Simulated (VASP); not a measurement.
# ScIn3 (Pm-3m) in VASP: a series of runs, part 2 of 2

VASP 6.6.1. The steps go on from the part before.

### 3 Single point, PBEsol

Input file INCAR:

```
PREC = Accurate
ENCUT = 520
EDIFF = 1E-6
ISMEAR = 0
SIGMA = 0.1
LREAL = False
LASPH = True
NELM = 80
ALGO = Fast
ISIF = 2
LWAVE = False
LCHARG = False
GGA = PS
NBANDS = 33
```

Input file KPOINTS:

```
Automatic mesh
0
Gamma
  10 10 10
```

Input file POSCAR:

```
ScIn3
1.0
    4.4600000000      0.0000000000      0.0000000000
    0.0000000000      4.4600000000      0.0000000000
    0.0000000000      0.0000000000      4.4600000000
Sc In
1 3
Direct
    0.0000000000      0.0000000000      0.0000000000
    0.0000000000      0.5000000000      0.5000000000
    0.5000000000      0.0000000000      0.5000000000
    0.5000000000      0.5000000000      0.0000000000
```

Potentials or basis: VASP PAW PBE potentials, release 64 (Sc_sv, In_d).

Started as:

```bash
cat potpaw_PBE.64/Sc_sv/POTCAR potpaw_PBE.64/In_d/POTCAR > POTCAR
mpirun -np 1 vasp_std > vasp.out
```

OUTCAR:

```text
PREC = Accurate
   ENCUT = 520
   EDIFF = 1E-6
   ISMEAR = 0
   LREAL = False
   LASPH = True
   NELM = 80
   ISIF = 2
   GGA = PS

 ion  position               nearest neighbor table
   1  0.000  0.000  0.000-   2 3.15   3 3.15   4 3.15   2 3.15   3 3.15   2 3.15   4 3.15   2 3.15
                             3 3.15   4 3.15   3 3.15   4 3.15
   2  0.000  0.500  0.500-   1 3.15   3 3.15   4 3.15   1 3.15   4 3.15   1 3.15   3 3.15   1 3.15
                             3 3.15   4 3.15   4 3.15   3 3.15
   3  0.500  0.000  0.500-   1 3.15   2 3.15   4 3.15   1 3.15   4 3.15   2 3.15   4 3.15   4 3.15
                             1 3.15   2 3.15   1 3.15   2 3.15
   4  0.500  0.500  0.000-   1 3.15   2 3.15   3 3.15   2 3.15   3 3.15   1 3.15   3 3.15   3 3.15
                             1 3.15   2 3.15   2 3.15   1 3.15

  LATTYP: Found a simple cubic cell.
 ALAT       =     4.4600000000

  Lattice vectors:

 A1 = (   4.4600000000,   0.0000000000,   0.0000000000)
 A2 = (   0.0000000000,   4.4600000000,   0.0000000000)
 A3 = (   0.0000000000,   0.0000000000,   4.4600000000)

Analysis of symmetry for initial positions (statically):
=====================================================================
 Subroutine PRICEL returns:
 Original cell was already a primitive cell.

 Routine SETGRP: Setting up the symmetry group for a
 simple cubic supercell.

 Subroutine GETGRP returns: Found 48 space group operations
 (whereof 48 operations were pure point group operations)
 out of a pool of 48 trial point group operations.

The static configuration has the point symmetry O_h .

Analysis of symmetry for dynamics (positions and initial velocities):
=====================================================================
 Subroutine PRICEL returns:
 Original cell was already a primitive cell.

 Routine SETGRP: Setting up the symmetry group for a
 simple cubic supercell.

 Subroutine GETGRP returns: Found 48 space group operations
 (whereof 48 operations were pure point group operations)
 out of a pool of 48 trial point group operations.
[... 127 lines left out ...]
  Fermi-wavevector in a.u.,A,eV,Ry     =   1.352270  2.555419 24.880066  1.828633
  Thomas-Fermi vector in A             =   2.479622
   LORBIT       =      0    0 simple, 1 ext, 2 COOP (PROOUT), +10 PAW based schemes
   GGA     = PS    functional components
   LHFCALC =     F    Hartree Fock is set to
   AEXX    =    0.0000 exact exchange contribution
   IVDW    =     0    specifies the selected vdW correction
   LEPSILON=     F    determine dielectric tensor
   LRPA    =     F    only Hartree local field effects (RPA)
 non-spin polarized calculation
 RMM-DIIS sequential band-by-band and
 Gauss-broadening in eV      SIGMA  =   0.10
  energy-cutoff  :      520.00
  volume of cell :       88.72
 maximum number of plane-waves:      2440
 NGX is ok and might be reduce to    36
   NGX = 17   NGY = 17   NGZ = 17

 number of electron      50.0000012 magnetization

 Free energy of the ion-electron system (eV)
  ---------------------------------------------------
  ext. energy  EPLUGINS =         0.00000000
  ---------------------------------------------------
  free energy    TOTEN  =       -17.04358859 eV

  energy without entropy =      -17.03358089  energy(sigma->0) =      -17.03858474

 E-fermi :   8.2291     XC(G=0): -11.0182

 val. band max:        8.1951614851   @ k =   0.3000   0.2000   0.1000
 cond. band min:       8.2497868730   @ k =   0.2000   0.2000   0.0000
 fundamental gap:      0.0546253879
 Fermi energy:         8.2290914860

 k-point     1 :       0.0000    0.0000    0.0000
  band No.  band energies     occupation
      1     -41.4378      2.00000
      2     -20.1811      2.00000
      3     -20.1811      2.00000
      4     -20.1811      2.00000
      5      -6.8041      2.00000
      6      -6.7777      2.00000
[... 853 lines left out ...]
     32      12.2076      0.00000
     33      13.2497      0.00000

 [... further k-points ...]

------------------------ aborting loop because EDIFF is reached ----------------------------------------

  FORCE on cell =-STRESS in cart. coord.  units (eV):
  Direction    XX          YY          ZZ          XY          YZ          ZX
  --------------------------------------------------------------------------------------
  -------------------------------------------------------------------------------------
  Total       -0.1882020     -0.1882020     -0.1882020      0.0000000      0.0000000      0.0000000
  in kB       -3.3988370     -3.3988370     -3.3988370      0.0000000      0.0000000      0.0000000
  external PRESSURE =      -3.3988370 kB  Pullay stress =       0.0000000 kB

 VOLUME and BASIS-vectors are now :
 -----------------------------------------------------------------------------
  energy-cutoff  :      520.00
  volume of cell :       88.72
      direct lattice vectors                 reciprocal lattice vectors
     4.460000000  0.000000000  0.000000000     0.224215247  0.000000000  0.000000000
     0.000000000  4.460000000  0.000000000     0.000000000  0.224215247  0.000000000
     0.000000000  0.000000000  4.460000000     0.000000000  0.000000000  0.224215247

 POSITION                                       TOTAL-FORCE (eV/Angst)
 -----------------------------------------------------------------------------------
      0.00000      0.00000      0.00000         0.000000      0.000000      0.000000
      0.00000      2.23000      2.23000         0.000000      0.000000      0.000000
      2.23000      0.00000      2.23000         0.000000      0.000000      0.000000
      2.23000      2.23000      0.00000         0.000000      0.000000      0.000000
 -----------------------------------------------------------------------------------
    total drift:                                0.000000      0.000000      0.000000

  FREE ENERGIE OF THE ION-ELECTRON SYSTEM (eV)
  ---------------------------------------------------
  free  energy   TOTEN  =       -17.0435885936 eV

  energy  without entropy=      -17.0335808924  energy(sigma->0) =      -17.03858474
```

stdout:

```text
POSCAR found type information on POSCAR ScIn
 POSCAR found :  2 types and       4 ions
 scaLAPACK will be used
 -----------------------------------------------------------------------------
|                                                                             |
|                                                                             |
|     You enforced a specific xc type in the INCAR file but a different       |
|     I HOPE YOU KNOW WHAT YOU ARE DOING!                                     |
|                                                                             |
 -----------------------------------------------------------------------------

 LDA part: xc-table for (Slater+PW92), standard interpolation
 POSCAR, INCAR and KPOINTS ok, starting setup
 FFT: planning ... GRIDC
 FFT: planning ... GRID_SOFT
 FFT: planning ... GRID
 WAVECAR not read
 entering main loop
```

It took 4.4 min on 1 thread of Oxide Virtual Turin-like, shared host; peak memory 0.26 GiB.

What came out:

| Property | Result |
| --- | --- |
| Free energy | -17.0436 eV |
| Pressure | -0.3 GPa |
| Band gap on the k mesh | zero (bands 25 and 26 overlap by 3.39 eV) |

Levels at points of the mesh, in eV from the Fermi level:
| k point | band 22 | band 23 | band 24 | band 25 | band 26 | band 27 | band 28 | band 29 |
| --- | --- | --- | --- | --- | --- | --- | --- | --- |
| (0.00, 0.00, 0.00) | -2.61 | -2.01 | -2.01 | -2.01 | 1.35 | 1.35 | 1.35 | 2.42 |
| (0.50, 0.00, 0.00) | -1.47 | -1.47 | -1.03 | -0.96 | 1.22 | 1.22 | 1.22 | 1.36 |
| (0.50, 0.50, 0.00) | -5.94 | -4.12 | -0.40 | -0.40 | 1.09 | 1.54 | 1.61 | 2.01 |
| (0.50, 0.50, 0.50) | -4.93 | -4.22 | -3.04 | -3.04 | -3.04 | 1.32 | 1.85 | 1.85 |

Caveat: the PAW data sets were made with another functional, which shifts forces and pressure a little; spin-orbit coupling is left out, which moves the levels of the heavy elements.

The gap in the log of VASP goes by the Fermi energy; the results here count the filled bands.